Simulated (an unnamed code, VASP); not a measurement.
## Ag4W11 in two plane-wave programs

One calculation is typed for both programs; each brings its own data sets and cutoff. How far apart do they land? The cell is taken from a series of runs on this material, whose earlier steps may have relaxed, scaled, displaced or heated it; both programs get it as it stands.

Method: plane waves, with VASP 6.6.1 beside it; single point at PBE, in the unnamed code.

## (1) Set-up

The cell holds 15 atoms: 11 W and 4 Ag. Cell: a = 6.931 Å, b = 6.931 Å, c = 6.931 Å, α = 109.5°, β = 109.5°, γ = 109.5°. It derives from AgW3. Nearest the centre at fractional (0.125, 0.125, 0.250): W4 at 1.48 Å, Ag12 at 2.29 Å, Ag13 at 2.30 Å, W9 at 2.50 Å, W8 at 2.51 Å, W2 at 3.16 Å, W3 at 3.17 Å, W6 at 3.22 Å.

Structure file:

```xyz
15
Lattice="-4.0014 4.0014 4.0014 4.0014 -4.0014 4.0014 4.0014 4.0014 -4.0014" Properties=species:S:1:pos:R:3 pbc="T T T"
W     1.9982   -0.0050    4.0040
W     1.9971    3.9973    0.0034
W     1.9966    3.9969    4.0020
W     3.9262   -1.9797    4.0011
W     0.0700    1.9696    4.0067
W     3.9273    1.9715    4.0007
W     4.0706    2.0235    0.0057
W     3.9295    3.9975   -1.9707
W     3.9309    3.9960    1.9751
W     0.0663    3.9998    1.9751
W     4.0684   -0.0026    2.0304
Ag    1.9962    1.8726    1.8742
Ag    1.9996    1.8768   -1.8723
Ag   -2.0042    2.1214    5.8775
Ag   -1.9993    2.1214    2.1309
```

## (2) VASP: single point, PBE

A single point gives forces, pressure and levels at one fixed geometry, so differences don't come from the geometry; what else differs is listed under the comparison.

Lines of VASP's logs that name or quote its potential files are left out.

INCAR reads:

```
SYSTEM = Ag4W11
PREC = Accurate
ENCUT = 400
EDIFF = 1E-06
NELM = 100
ISMEAR = 1
SIGMA = 0.15
LREAL = .FALSE.
ALGO = Normal
GGA = PE
NBANDS = 70
LASPH = .TRUE.
LORBIT = 11
LWAVE = .FALSE.
LCHARG = .FALSE.
KPAR = 2
NCORE = 2
ISIF = 2
```

POSCAR reads:

```
Ag4W11
1.0
   -4.0013708100      4.0013708100      4.0013708100
    4.0013708100     -4.0013708100      4.0013708100
    4.0013708100      4.0013708100     -4.0013708100
W Ag
11 4
Direct
    0.4996934300      0.7500158500      0.2490606300
    0.4999246700      0.2499765200      0.7490445200
    0.9995155300      0.7495650100      0.7489213300
    0.2525820000      0.9905643700      0.2432252000
    0.7467808200      0.5094151100      0.2548654700
    0.7462713400      0.9906625800      0.7370968200
    0.2535525100      0.5093596800      0.7614995900
    0.2532619600      0.2447721800      0.9905308700
    0.7461261400      0.7380002000      0.9905265800
    0.7466036100      0.2550905300      0.5080831900
    0.2533864700      0.7620880800      0.5080488100
    0.4681867000      0.4836288600      0.4834282200
    0.0005624400      0.0159072700      0.4843764100
    0.9995240600      0.4839962500      0.0146500700
    0.5313584600      0.0164503500      0.0152562900
```

KPOINTS reads:

```
Automatic mesh
0
Gamma
3 3 3
0 0 0
```

The projector-augmented-wave data sets are W and Ag (PBE family, release 64).

Started as:

```console
$ mpirun -np 4 vasp_std
```

Numbers of over 12 decimals in the logs are rounded to 6 here.

The program printed:

```text
[banner, memory and clock lines left out]
running    4 mpi-ranks, on    1 nodes
 distrk:  each k-point on    2 cores,    2 groups
 distr:  one band on    2 cores,    1 groups

 POSCAR found type information on POSCAR W Ag
 POSCAR found :  2 types and      15 ions
 LDA part: xc-table for (Slater+PW92), standard interpolation
 POSCAR, INCAR and KPOINTS ok, starting setup
 FFT: planning ... GRIDC
 FFT: planning ... GRID_SOFT
 FFT: planning ... GRID
 WAVECAR not read
 entering main loop
       N       E                     dE             d eps       ncg     rms          rms(c)
DAV:   1     0.451105534644E+03    0.45111E+03   -0.43626E+04  1960   0.118E+03
DAV:   2    -0.106452354822E+03   -0.55756E+03   -0.52483E+03  2166   0.312E+02
DAV:   3    -0.152258338691E+03   -0.45806E+02   -0.43113E+02  2808   0.733E+01
DAV:   4    -0.154149432578E+03   -0.18911E+01   -0.18393E+01  2552   0.143E+01
DAV:   5    -0.154229959804E+03   -0.80527E-01   -0.80093E-01  2968   0.293E+00    0.591E+01
DAV:   6    -0.145848995184E+03    0.83810E+01   -0.39088E+01  2504   0.404E+01    0.363E+01
DAV:   7    -0.143834327727E+03    0.20147E+01   -0.11835E+01  2556   0.210E+01    0.712E+00
DAV:   8    -0.143331516257E+03    0.50281E+00   -0.24770E+00  2704   0.791E+00    0.154E+00
DAV:   9    -0.143299497265E+03    0.32019E-01   -0.23658E-01  2716   0.218E+00    0.142E+00
DAV:  10    -0.143291124684E+03    0.83726E-02   -0.49642E-02  2752   0.914E-01    0.739E-01
DAV:  11    -0.143288692488E+03    0.24322E-02   -0.21081E-02  2810   0.569E-01    0.263E-01
DAV:  12    -0.143287273961E+03    0.14185E-02   -0.68486E-03  2912   0.381E-01    0.134E-01
DAV:  13    -0.143287271615E+03    0.23467E-05   -0.93278E-04  2832   0.112E-01    0.727E-02
DAV:  14    -0.143287266542E+03    0.50729E-05   -0.17030E-04  2856   0.459E-02    0.375E-02
DAV:  15    -0.143287243732E+03    0.22809E-04   -0.86780E-05  2816   0.304E-02    0.199E-02
DAV:  16    -0.143287244091E+03   -0.35881E-06   -0.89323E-06  2520   0.137E-02
   1 F= -.14328724E+03 E0= -.14328856E+03  d E =0.394278E-02
```

OUTCAR, selected parts (step 2):

```text
ion  position               nearest neighbor table
   1  0.500  0.750  0.249-   7 2.76   4 2.76   5 2.76   6 2.76  14 2.84  15 2.84  12 2.84  13 2.84
                             9 2.86  10 2.86   8 2.86  11 2.86
   2  0.500  0.250  0.749-  10 2.76  11 2.76   9 2.76   8 2.76  12 2.83  13 2.83  14 2.83  15 2.83
                             6 2.86   7 2.86   4 2.86   5 2.86
   3  1.000  0.750  0.749-   5 2.80   7 2.80   4 2.80   6 2.80  10 2.80  11 2.80   9 2.80   8 2.80
                            13 3.00  14 3.01  12 3.01  15 3.01
   4  0.253  0.991  0.243-   1 2.76  11 2.80  12 2.80   3 2.80  13 2.80  10 2.80   2 2.86   9 2.87
                             8 2.87  14 2.87  15 2.87
   5  0.747  0.509  0.255-   1 2.76   9 2.79   8 2.80   3 2.80  15 2.80  14 2.80   2 2.86  11 2.87
                            13 2.87  10 2.87  12 2.88
   6  0.746  0.991  0.737-   1 2.76  11 2.79  10 2.80  15 2.80   3 2.80  14 2.80   2 2.86   9 2.86
                             8 2.87  13 2.87  12 2.87
   7  0.254  0.509  0.761-   1 2.76   9 2.79  12 2.80   8 2.80   3 2.80  13 2.80   2 2.86  11 2.86
                            10 2.87  15 2.87  14 2.88
   8  0.253  0.245  0.991-   2 2.76   5 2.80   7 2.80  12 2.80  14 2.80   3 2.80   1 2.86   4 2.87
                             6 2.87  13 2.87  15 2.87
   9  0.746  0.738  0.991-   2 2.76   7 2.79   5 2.79  15 2.80   3 2.80  13 2.80   1 2.86   6 2.86
                             4 2.87  12 2.87  14 2.88
  10  0.747  0.255  0.508-   2 2.76   6 2.80  15 2.80  13 2.80   3 2.80   4 2.80   1 2.86   7 2.87
                            14 2.87   5 2.87  12 2.87
  11  0.253  0.762  0.508-   2 2.76   6 2.79   4 2.80  12 2.80  14 2.80   3 2.80   1 2.86   7 2.86
                             5 2.87  13 2.87  15 2.88
  12  0.468  0.484  0.483-   7 2.80   8 2.80   4 2.80  11 2.80   2 2.83   1 2.84  10 2.87   6 2.87
                             9 2.87   5 2.88   3 3.01
  13  0.001  0.016  0.484-  10 2.80   4 2.80   7 2.80   9 2.80   2 2.83   1 2.84   8 2.87   5 2.87
                            11 2.87   6 2.87   3 3.00
  14  1.000  0.484  0.015-   8 2.80   5 2.80   6 2.80  11 2.80   2 2.83   1 2.84  10 2.87   4 2.87
                             7 2.88   9 2.88   3 3.01
  15  0.531  0.016  0.015-  10 2.80   5 2.80   6 2.80   9 2.80   2 2.83   1 2.84   8 2.87   4 2.87
                             7 2.87  11 2.88   3 3.01

  LATTYP: Found a body centered cubic cell.
 ALAT       =     8.0027416200

 Subroutine GETGRP returns: Found  1 space group operations
 (whereof  1 operations were pure point group operations)

The static configuration has the point symmetry C_1 .

 Found     14 irreducible k-points:

   k-points           NKPTS =     14   k-points in BZ     NKDIM =     14   number of bands    NBANDS=     70

   dimension x,y,z NGX =    48 NGY =   48 NGZ =   48
   dimension x,y,z NGXF=    96 NGYF=   96 NGZF=   96

   ENCUT  =  400.0 eV  29.40 Ry    5.42 a.u.  11.30 11.30 11.30*2*pi/ulx,y,z

   NELECT =     110.0000    total number of electrons

 k-points in reciprocal lattice and weights: Automatic mesh
   0.00000000  0.00000000  0.00000000       0.037
   0.33333333  0.00000000  0.00000000       0.074
   0.00000000  0.33333333  0.00000000       0.074
   0.00000000  0.00000000  0.33333333       0.074
   0.33333333  0.00000000 -0.33333333       0.074
   0.33333333 -0.33333333  0.00000000       0.074
   0.00000000  0.33333333 -0.33333333       0.074
   0.33333333  0.33333333  0.00000000       0.074
  -0.00000000  0.33333333  0.33333333       0.074
[...]
0.33333333 -0.33333333  0.33333333       0.074
   0.33333333  0.33333333 -0.33333333       0.074

 average (electrostatic) potential at core
       1 -38.1825       2 -38.1856       3 -38.3160       4 -38.3994       5 -38.4000
       6 -38.3977       7 -38.3968       8 -38.4020       9 -38.3954      10 -38.4002
      11 -38.3955      12 -72.7594      13 -72.7598      14 -72.7595      15 -72.7592

 E-fermi :   7.2213

 k-point     1 :       0.0000    0.0000    0.0000
  band No.  band energies     occupation
    ...
     50       6.2431      2.00000
     51       6.3687      2.00000
     52       6.9111      2.01277
     53       7.1923      1.32099
     54       7.1945      1.29755
     55       7.2715      0.46718
     56       7.8614     -0.00000
     57       7.9301     -0.00000
     58       7.9338     -0.00000
     59       7.9496     -0.00000
    ...

 k-point     2 :       0.3333    0.0000    0.0000
  band No.  band energies     occupation
    ...
     50       6.1867      2.00000
     51       6.3023      2.00000
     52       6.3562      2.00000
     53       6.7769      2.00023
     54       7.2437      0.74999
     55       7.2767      0.41989
     56       7.4364     -0.06095
     57       7.7119     -0.00004
     58       7.8812     -0.00000
     59       8.0121     -0.00000
    ...

 k-point     3 :       0.0000    0.3333    0.0000
  band No.  band energies     occupation
    ...
     50       6.2020      2.00000
     51       6.2752      2.00000
     52       6.4429      2.00000
     53       6.6924      2.00001
     54       6.6946      2.00001
     55       7.3437      0.01199
     56       7.5839     -0.00332
     57       7.6597     -0.00029
     58       7.9319     -0.00000
     59       7.9365     -0.00000
    ...

  Total        1.1537719     -9.5806882     -9.6707273      0.0000796     -0.0096002      0.0046456
  in kB        7.2134686    -59.8991829    -60.4621145      0.0004977     -0.0600212      0.0290445
  external PRESSURE =     -37.7159429 kB  Pullay stress =       0.0000000 kB

  energy-cutoff  :      400.00
  volume of cell :      256.26
      direct lattice vectors                 reciprocal lattice vectors
    -4.001370810  4.001370810  4.001370810     0.000000000  0.124957177  0.124957177
     4.001370810 -4.001370810  4.001370810     0.124957177  0.000000000  0.124957177
     4.001370810  4.001370810 -4.001370810     0.124957177  0.124957177  0.000000000

 POSITION                                       TOTAL-FORCE (eV/Angst)
 -----------------------------------------------------------------------------------
      1.99822     -0.00505      4.00397         0.007385      0.023326     -0.001149
      1.99707      3.99734      0.00343         0.005060      0.012959     -0.004260
      1.99657      3.99686      4.00201         0.014516      0.011751      0.009022
      3.92618     -1.97971      4.00106        -0.014250      0.002653      0.012035
      0.07002      1.96960      4.00669         0.013962     -0.000817     -0.020619
      3.92730      1.97150      4.00072        -0.022500     -0.003186      0.014721
      4.07062      2.02346      0.00565         0.022036     -0.000280     -0.024438
      3.92951      3.99745     -1.97066        -0.027852     -0.001530     -0.006845
      3.93095      3.99598      1.97508        -0.026606      0.014879      0.010752
      0.06630      3.99976      1.97512         0.024997     -0.014388      0.002761
      4.06840     -0.00261      2.03040         0.020246     -0.003059     -0.001752
      1.99617      1.87259      1.87419        -0.005048     -0.007012      0.036426
      1.99957      1.87677     -1.87227        -0.002415     -0.029532     -0.020410
     -2.00420      2.12144      5.87749         0.002046     -0.000705      0.013018
     -1.99929      2.12138      2.13094        -0.011576     -0.005060     -0.019261
 -----------------------------------------------------------------------------------
    total drift:                                0.000072     -0.000083      0.000337

  FREE ENERGIE OF THE ION-ELECTRON SYSTEM (eV)
  ---------------------------------------------------
  free  energy   TOTEN  =      -143.2872440912 eV

  energy  without entropy=     -143.2911868673  energy(sigma->0) =     -143.28855835

 total charge
# of ion       s       p       d       tot
------------------------------------------
    1        0.669   0.631   4.128   5.428
    2        0.669   0.631   4.127   5.427
    3        0.672   0.591   4.074   5.336
    4        0.653   0.558   4.046   5.257
    5        0.653   0.558   4.047   5.257
    6        0.653   0.558   4.047   5.258
    7        0.653   0.558   4.048   5.259
    8        0.652   0.557   4.045   5.255
    9        0.653   0.558   4.049   5.260
   10        0.653   0.557   4.046   5.255
   11        0.653   0.558   4.048   5.259
   12        0.535   0.583   9.003  10.121
   13        0.535   0.583   9.003  10.122
   14        0.535   0.583   9.003  10.121
   15        0.535   0.583   9.003  10.122
--------------------------------------------------
tot          9.373   8.646  80.717  98.737

[... 3 further parts left out ...]
```

The run ends at a pressure of -3.77 GPa, with forces up to 0.037 eV/Å.

[end of part 1 of 2]

[Lines on the potential files, build, host, timing and source positions are cut from VASP's logs without a mark.]

[Logs are printed without paths, hosts, clocks, repeated set-up lines and the standing remarks that a program may print on its own settings, such as how far it seeks lower states.]

[Hosts, paths, dates, database ids (printed as entryN), source tags and the programs' standing remarks are cut or masked in the printed files.]
